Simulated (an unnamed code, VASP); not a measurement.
**Ga12Ge13O44 in two plane-wave programs**

Aim: how closely do two programs agree when they are given the same cell, functional and k mesh? Of the first pair: The structure shown is frame 111 of the unnamed code's trajectory.

Program: the unnamed code. Level of theory: plane waves, with VASP 6.6.1 beside it; LDA. Results are calculated unless marked as measured.

## Step 1: Set-up

The cell holds 69 atoms: 12 Ga, 13 Ge and 44 O. Cell: a = 10.144 Å, b = 10.144 Å, c = 10.144 Å, α = 90.0°, β = 90.0°, γ = 90.0°. As first built, before any earlier steps moved the atoms or strained the cell (in the runner's words): 69 atoms (12 Fe, 13 Ge, 44 O) placed at random at 3.75 g/cm^3, melted at 5000 K for 10 ps at fixed volume with the Morse and Coulomb pair potential with partial charges (Pedone, Malavasi, Menziani, Cormack and Segre, J. Phys. Chem. B 110, 11780 (2006)). Quenched from 5000 K to 300 K at 20 K/ps and fixed volume, held 5 ps, then minimised at fixed cell. Then Fe was replaced by Ga and the cell scaled by 1.006 (the potential has no terms for the new elements, so the cell is a start for a DFT relaxation).

## Step 2: unnamed code: dynamics, LDA

The unnamed code runs on its default PAW (the set named soft_2) files.

One frame of this run of dynamics is then solved in both programs, so the motion causes no difference.

Contents of input.yaml:

```yaml
crystal:
  lattice:
    - [10.1438, 0.0, 0.0]
    - [0.0, 10.1438, 0.0]
    - [0.0, 0.0, 10.1438]
  atoms:
    - { symbol: Ga, position: [0.37291, 0.11425, 0.3685] }
    - { symbol: Ga, position: [0.43854, 0.61713, 0.29339] }
    - { symbol: Ga, position: [0.62874, 0.93403, 0.39986] }
    - { symbol: Ga, position: [0.47229, 0.7781, 0.60348] }
    - { symbol: Ga, position: [0.81809, 0.94664, 0.64374] }
    - { symbol: Ga, position: [0.67682, 0.66429, 0.46636] }
    - { symbol: Ga, position: [0.6632, 0.40652, 0.97536] }
    - { symbol: Ga, position: [0.69045, 0.57491, 0.74604] }
    - { symbol: Ga, position: [0.80863, 0.24208, 0.79496] }
    - { symbol: Ga, position: [0.12632, 0.05831, 0.20143] }
    - { symbol: Ga, position: [0.59124, 0.36166, 0.25966] }
    - { symbol: Ga, position: [0.63482, 0.11442, 0.09281] }
    - { symbol: Ge, position: [0.90665, 0.74476, 0.26706] }
    - { symbol: Ge, position: [0.56398, 0.1509, 0.64106] }
    - { symbol: Ge, position: [0.36932, 0.99697, 0.83497] }
    - { symbol: Ge, position: [0.03757, 0.03133, 0.86398] }
    - { symbol: Ge, position: [0.79907, 0.82799, 0.96676] }
    - { symbol: Ge, position: [0.84655, 0.17984, 0.37041] }
    - { symbol: Ge, position: [0.48129, 0.42223, 0.52338] }
    - { symbol: Ge, position: [0.36284, 0.44967, 0.81501] }
    - { symbol: Ge, position: [0.42128, 0.90264, 0.14638] }
    - { symbol: Ge, position: [0.92304, 0.48859, 0.48428] }
    - { symbol: Ge, position: [0.1226, 0.89922, 0.48064] }
    - { symbol: Ge, position: [0.34053, 0.32451, 0.11081] }
    - { symbol: Ge, position: [0.22304, 0.5985, 0.58082] }
    - { symbol: O, position: [0.3441, 0.54381, 0.46818] }
    - { symbol: O, position: [0.58717, 0.50609, 0.39334] }
    - { symbol: O, position: [0.22398, 0.03218, 0.45338] }
    - { symbol: O, position: [0.38444, 0.46411, 0.19741] }
    - { symbol: O, position: [0.0339, 0.83477, 0.34201] }
    - { symbol: O, position: [0.91477, 0.58976, 0.34282] }
    - { symbol: O, position: [0.80403, 0.5731, 0.57489] }
    - { symbol: O, position: [0.77526, 0.05018, 0.45608] }
    - { symbol: O, position: [0.98547, 0.12121, 0.3012] }
    - { symbol: O, position: [0.5012, 0.7694, 0.41701] }
    - { symbol: O, position: [0.45636, 0.28817, 0.39799] }
    - { symbol: O, position: [0.78073, 0.42489, 0.81689] }
    - { symbol: O, position: [0.37638, 0.37675, 0.65802] }
    - { symbol: O, position: [0.71721, 0.21004, 0.25984] }
    - { symbol: O, position: [0.88974, 0.76497, 0.10024] }
    - { symbol: O, position: [0.27579, 0.58285, 0.74379] }
    - { symbol: O, position: [0.07606, 0.52378, 0.54901] }
    - { symbol: O, position: [0.50172, 0.26022, 0.10545] }
    - { symbol: O, position: [0.9934, 0.9175, 0.5887] }
    - { symbol: O, position: [0.87858, 0.32765, 0.45271] }
    - { symbol: O, position: [0.45566, 0.12846, 0.76953] }
    - { symbol: O, position: [0.51852, 0.00604, 0.24942] }
    - { symbol: O, position: [0.72662, 0.71314, 0.86557] }
    - { symbol: O, position: [0.45412, 0.74113, 0.1568] }
    - { symbol: O, position: [0.71262, 0.09678, 0.70715] }
    - { symbol: O, position: [0.27053, 0.9349, 0.21398] }
    - { symbol: O, position: [0.20016, 0.00133, 0.82011] }
    - { symbol: O, position: [0.54314, 0.59478, 0.62326] }
    - { symbol: O, position: [0.70119, 0.94531, 0.04266] }
    - { symbol: O, position: [0.71862, 0.22308, 0.96153] }
    - { symbol: O, position: [0.52375, 0.47392, 0.86847] }
    - { symbol: O, position: [0.67749, 0.47289, 0.13961] }
    - { symbol: O, position: [0.75441, 0.79088, 0.33769] }
    - { symbol: O, position: [0.50822, 0.04809, 0.51509] }
    - { symbol: O, position: [0.05331, 0.05256, 0.03101] }
    - { symbol: O, position: [0.26438, 0.20426, 0.20424] }
    - { symbol: O, position: [0.22366, 0.7664, 0.538] }
    - { symbol: O, position: [0.42722, 0.86672, 0.74685] }
    - { symbol: O, position: [0.29875, 0.36662, 0.95126] }
    - { symbol: O, position: [0.4173, 0.98448, 0.9981] }
    - { symbol: O, position: [0.90232, 0.91645, 0.85299] }
    - { symbol: O, position: [0.67674, 0.82724, 0.58945] }
    - { symbol: O, position: [0.60836, 0.31172, 0.59939] }
    - { symbol: O, position: [0.97171, 0.164, 0.78336] }
kpoints:
  mp_grid: { grid: [1, 1, 1] }
hamiltonian:
  xc: lda
scf:
  occupations: { method: fixed }
output:
  forces: true
md:
  timestep: 1.0
  n_steps: 334
  ensemble: nvt_langevin
  temperature: 400
  initial_velocities: maxwell_boltzmann
  seed: 1615
```

The run is started by

```sh
> dft run input.yaml --threads 4 --pin off --max-ram 8192MiB --backend cpu --events-out ev --progress --plain --runs-dir out
```

Numbers of over 12 decimals in the logs are rounded to 6 here.

Log:

```text
Warning: md: disabling space-group detection — thermal motion breaks the input geometry's symmetry, so no spatial operation reduces the k-mesh or symmetrises the density; time reversal is kept, so that k and −k are solved as one point where they differ and the mesh holds both, and exact exchange and, on two spinor components, a DFT+U term hold to it where the run has them: on two components no moment then forms, and  [...]
Engine: dft, aarch64-unknown-linux-gnu
Pseudopotentials: kind: paw
Pseudopotential: Ga, paw, valence charge 13, recommended cutoff 420 eV (normal), Ga.paw
Pseudopotential: Ge, paw, valence charge 14, recommended cutoff 420 eV (normal), Ge.paw
Pseudopotential: O, paw, valence charge 6, recommended cutoff 420 eV (normal), O.paw
Functional definition: SPW92
  exchange = slater_x
  correlation = pw_c
Crystal: 69 atoms, lattice volume = 1043.763 Å³
Basis set: ecut = 420 eV, 20341 PW (Γ)
Bands: 370, of which v1, the nominal top of the filled ones, is band 301 counted from 1 (300 counted from 0)
Symmetry: 1 space group operations
k-points: 1
Non-local potential: Ga, projectors of the file, l = 0: 2, l = 1: 2, l = 2: 3, l = 3: 1
Non-local potential: Ge, projectors of the file, l = 0: 2, l = 1: 2, l = 2: 3, l = 3: 1
Non-local potential: O, projectors of the file, l = 0: 2, l = 1: 2, l = 2: 1
PAW form: soft (Blöchl's): semilocal exchange-correlation on the pseudo side does not see the compensation charge
PAW frozen core: Ga, regenerated for the run's functional, and the local potential with it (the file was generated under x = pbe(κ = 0.804, μ = 0.219515), c = pbe(β = 0.066725))
PAW frozen core: Ge, regenerated for the run's functional, and the local potential with it (the file was generated under x = pbe(κ = 0.804, μ = 0.219515), c = pbe(β = 0.066725))
PAW frozen core: O, regenerated for the run's functional, and the local potential with it (the file was generated under x = pbe(κ = 0.804, μ = 0.219515), c = pbe(β = 0.066725))
PAW one-centre angular grid: Ga, 590 points (default); XC on 64 Gauss nodes
PAW one-centre angular grid: Ge, 590 points (default); XC on 64 Gauss nodes
PAW one-centre angular grid: O, 110 points (default); XC on 64 Gauss nodes
Initial density: superposition of atomic densities (neutral atoms: chi_scale 0, normalization atom), corrected by the library's trained network
Initial wavefunctions: pseudopotential atomic-orbital guess
Functional: x = slater, c = lda
SCF iter   1: F=—  HF=-123712.687857 eV  |F-HF|=—  |Δ(HF+E_count)|=         —  Δρ=1.54e-2  dr2=2.20e0  ethr=1.77e-3  ⟨swp⟩=5.0  Hψ=1179  notcnv=0  defer=67
preconditioner: auto → Resta (q_TF=auto, 2.489 Å⁻¹)  ε∞=3.2  [insulator: Δε(μ)=1.047 eV  Ē_g=18.804 eV  n_scr=256 (ndim 8)  ℏωp=28.2 eV  f_vac=0.258  ε∞_Penn≈3.2  vacuum switching on, ρ_ref=2.6e-2 e/Å³]
SCF iter   2: F=—  HF=-123712.076712 eV  |F-HF|=—  |Δ(HF+E_count)|=   6.11e-1  Δρ=3.90e-3  dr2=6.33e-2  ethr=3.66e-4  ⟨swp⟩=2.0  Hψ=530  notcnv=0  defer=67
SCF iter   3: F=—  HF=-123712.059975 eV  |F-HF|=—  |Δ(HF+E_count)|=   1.67e-2  Δρ=1.63e-3  dr2=1.85e-2  ethr=1.05e-5  ⟨swp⟩=2.0  Hψ=519  notcnv=0  defer=67
SCF iter   4: F=—  HF=-123712.057303 eV  |F-HF|=—  |Δ(HF+E_count)|=   2.67e-3  Δρ=1.03e-3  dr2=8.39e-3  ethr=3.07e-6  ⟨swp⟩=2.0  Hψ=523  notcnv=0  defer=67
SCF iter   5: F=—  HF=-123712.054708 eV  |F-HF|=—  |Δ(HF+E_count)|=   2.60e-3  Δρ=1.97e-4  dr2=3.35e-4  ethr=1.39e-6  ⟨swp⟩=2.0  Hψ=519  notcnv=0  defer=67
SCF iter   6: F=—  HF=-123712.054621 eV  |F-HF|=—  |Δ(HF+E_count)|=   8.63e-5  Δρ=7.23e-5  dr2=5.78e-5  ethr=5.56e-8  ⟨swp⟩=2.0  Hψ=608  notcnv=0  defer=63
SCF iter   7: F=—  HF=-123712.055824 eV  |F-HF|=—  |Δ(HF+E_count)|=   1.20e-3  Δρ=3.09e-5  dr2=9.61e-6  ethr=9.60e-9  ⟨swp⟩=2.0  Hψ=564  notcnv=0  defer=63
SCF iter   8: F=—  HF=-123712.055823 eV  |F-HF|=—  |Δ(HF+E_count)|=   1.61e-6  Δρ=9.55e-6  dr2=9.48e-7  ethr=1.60e-9  ⟨swp⟩=2.0  Hψ=608  notcnv=0  defer=63
SCF iter   9: F=—  HF=-123712.055823 eV  |F-HF|=—  |Δ(HF+E_count)|=   5.12e-8  Δρ=3.92e-6  dr2=1.39e-7  ethr=1.57e-10  ⟨swp⟩=2.0  Hψ=533  notcnv=0  defer=63
SCF iter  10: F=-123712.055823 eV  HF=-123712.055823 eV  |F-HF|=2.41e-8  |Δ(HF+E_count)|=   2.05e-8  Δρ=2.06e-6  dr2=3.65e-8  ethr=1.15e-11  ⟨swp⟩=4.0  Hψ=1108  notcnv=0
SCF 1 converged in 10 iterations: F = -123712.055823 eV  dr2 = 3.65e-8
  greatest PAW one-centre occupation: 0.999 electrons in one spin orbital (limit 2), on the Ge atom at site 18 (counted from 0), in its partial waves of l = 2
[...]
md step   312: t =   312.00 fs  T =   417.9 K  F+E_penalty+E_count = -123713.44814748 eV  E_kin = 3.727261 eV  (6 SCF iters)
md step   313: t =   313.00 fs  T =   410.4 K  F+E_penalty+E_count = -123713.39284237 eV  E_kin = 3.660348 eV  (6 SCF iters)
md step   314: t =   314.00 fs  T =   403.5 K  F+E_penalty+E_count = -123713.32927158 eV  E_kin = 3.599049 eV  (6 SCF iters)
md step   315: t =   315.00 fs  T =   404.4 K  F+E_penalty+E_count = -123713.26606067 eV  E_kin = 3.606817 eV  (6 SCF iters)
md step   316: t =   316.00 fs  T =   386.2 K  F+E_penalty+E_count = -123713.21197300 eV  E_kin = 3.444158 eV  (6 SCF iters)
md step   317: t =   317.00 fs  T =   376.8 K  F+E_penalty+E_count = -123713.16846670 eV  E_kin = 3.360923 eV  (6 SCF iters)
md step   318: t =   318.00 fs  T =   376.0 K  F+E_penalty+E_count = -123713.14487218 eV  E_kin = 3.353320 eV  (6 SCF iters)
md step   319: t =   319.00 fs  T =   374.9 K  F+E_penalty+E_count = -123713.14539473 eV  E_kin = 3.343458 eV  (6 SCF iters)
md step   320: t =   320.00 fs  T =   383.8 K  F+E_penalty+E_count = -123713.17230246 eV  E_kin = 3.422918 eV  (8 SCF iters)
md step   321: t =   321.00 fs  T =   393.1 K  F+E_penalty+E_count = -123713.21818417 eV  E_kin = 3.506163 eV  (6 SCF iters)
md step   322: t =   322.00 fs  T =   388.8 K  F+E_penalty+E_count = -123713.26986935 eV  E_kin = 3.467959 eV  (6 SCF iters)
md step   323: t =   323.00 fs  T =   402.4 K  F+E_penalty+E_count = -123713.32621592 eV  E_kin = 3.589241 eV  (6 SCF iters)
md step   324: t =   324.00 fs  T =   412.0 K  F+E_penalty+E_count = -123713.37547629 eV  E_kin = 3.674755 eV  (6 SCF iters)
md step   325: t =   325.00 fs  T =   417.9 K  F+E_penalty+E_count = -123713.41056104 eV  E_kin = 3.727461 eV  (6 SCF iters)
md step   326: t =   326.00 fs  T =   422.7 K  F+E_penalty+E_count = -123713.42739190 eV  E_kin = 3.769737 eV  (6 SCF iters)
md step   327: t =   327.00 fs  T =   412.2 K  F+E_penalty+E_count = -123713.42425953 eV  E_kin = 3.676421 eV  (6 SCF iters)
md step   328: t =   328.00 fs  T =   404.6 K  F+E_penalty+E_count = -123713.41065469 eV  E_kin = 3.608670 eV  (6 SCF iters)
md step   329: t =   329.00 fs  T =   396.1 K  F+E_penalty+E_count = -123713.39456807 eV  E_kin = 3.533098 eV  (6 SCF iters)
md step   330: t =   330.00 fs  T =   394.7 K  F+E_penalty+E_count = -123713.37385595 eV  E_kin = 3.520216 eV  (9 SCF iters)
md step   331: t =   331.00 fs  T =   391.5 K  F+E_penalty+E_count = -123713.35081088 eV  E_kin = 3.491423 eV  (6 SCF iters)
md step   332: t =   332.00 fs  T =   379.4 K  F+E_penalty+E_count = -123713.32687460 eV  E_kin = 3.383673 eV  (6 SCF iters)
md step   333: t =   333.00 fs  T =   378.2 K  F+E_penalty+E_count = -123713.30356929 eV  E_kin = 3.373118 eV  (6 SCF iters)
[...]
md step   334: t =   334.00 fs  T =   377.1 K  F+E_penalty+E_count = -123713.28219353 eV  E_kin = 3.363517 eV  (9 SCF iters)
SCF converged after 9 iterations
Free energy (F): -123713.282194 eV
Harris-Foulkes:  -123713.282194 eV  (|F-HF|=1.27e-8)
Internal energy: -123713.282194 eV  (E = F + TS)
E sigma→0 (E₀):  -123713.282194 eV
Fermi energy:    3.456324 eV
--- Per-component energies (eV) ---
  E_band       = -5155.154481
  E_kinetic    = 10482.306378
  E_local      = -101541.832048  (includes V_loc(G=0)·N_el)
  E_nonlocal   = 12989.081578
  E_hartree    = 44759.464851
  E_xc         = -4923.730704
  E_vxc        = -5570.461944  (∫ρ·V_xc dr)
  E_paw        = -54861.812004  (= ΣΔE_a)
  E_vpaw       = -11033.292732  (= ΣTr[D̂ρ^β])
  E_aug_tail   = 0.112140  (compensation charges beyond the density's cutoff)
  E_ewald      = -30666.686930
  E_core_change = 49.814545  (= ΣΔE_core)
  E_smearing   = -0.000000  (= −TS)
  E_closure    = 0.000000  (closes the sum)
  Σ components = -123713.282194   (vs F -123713.282194, Δ=0.00e0)
--- Forces (eV/Å), atoms counted from 1 ---
  atom   1  Ga    -0.25347445    -0.82845993     0.75608166
  atom   2  Ga    -0.09637033    -0.23778766     1.69109739
  atom   3  Ga    -0.08461974    -1.51874485     0.07711491
  atom   4  Ga    -0.68857767    -0.20261210     0.08161665
  atom   5  Ga     0.64834964     0.52617091     0.68372279
  atom   6  Ga     0.16207130    -0.07313155    -0.66203643
  atom   7  Ga    -0.67712519    -0.17359067     1.31338782
  atom   8  Ga    -0.56213034     0.15767981    -0.44318555
  atom   9  Ga    -1.49632652     1.56417175     0.94420535
  atom  10  Ga     0.34061959     0.26742284     1.41076151
  atom  11  Ga     0.83489087     0.19357965    -0.53561420
  atom  12  Ga    -0.61702106    -1.08050669    -2.14573503
  atom  13  Ge    -2.08063562     0.52702791    -0.51031675
  atom  14  Ge    -0.48974298     0.00040819     1.92953065
  atom  15  Ge    -0.37585753     0.74380270     1.60176090
  atom  16  Ge     0.13779511     0.40059049    -1.46777874
  atom  17  Ge     1.45653437     0.64166646     0.42042052
  atom  18  Ge     0.78532896     0.10002849     1.01057679
  atom  19  Ge     0.06033582     1.10313048     0.57945503
  atom  20  Ge     1.94462194    -0.08946496     0.67893335
  atom  21  Ge     0.43663640     0.08790616    -1.08958900
  atom  22  Ge     0.46647386    -0.17856048     0.75458890
  atom  23  Ge     0.09481136    -0.96591475    -1.75342384
  atom  24  Ge    -1.45239866     0.48810935    -2.03675496
[...]
atom  62  O     -0.88685001     0.24089982    -0.46092494
  atom  63  O      1.03038523    -1.21652105    -1.54825437
  atom  64  O      0.33535797    -0.50416366     1.38945079
  atom  65  O     -0.97505171    -0.07577201    -0.14010559
  atom  66  O     -0.56216658    -1.09142112    -0.11120903
  atom  67  O     -1.08575032    -1.04980118     1.00983702
  atom  68  O     -1.11139342     0.84485119    -0.60148295
  atom  69  O      1.14300816    -0.69640727     0.41204602
  max |Σ_I F_I| component: 3.61e-5 eV/Å
--- MD trajectory: 334 steps, t = 0.0 → 334.0 fs ---
  final state: T = 377.1 K   F+E_penalty+E_count = -123713.28219353 eV   E_kin = 3.363517 eV
```

It took 33 min on 4 threads of Arm Neoverse V2, shared host; peak memory 1.4 GiB.

(Part 1 of 3 ends here.)

[Lines on the potential files, build, host, timing and source positions are cut from VASP's logs without a mark.]

[Logs are printed without paths, hosts, clocks, repeated set-up lines and the standing remarks that a program may print on its own settings, such as how far it seeks lower states.]

[Hosts, paths, dates, database ids (printed as entryN), source tags and the programs' standing remarks are cut or masked in the printed files.]

[VASP runs that did not converge can be left out without a line of their own.]
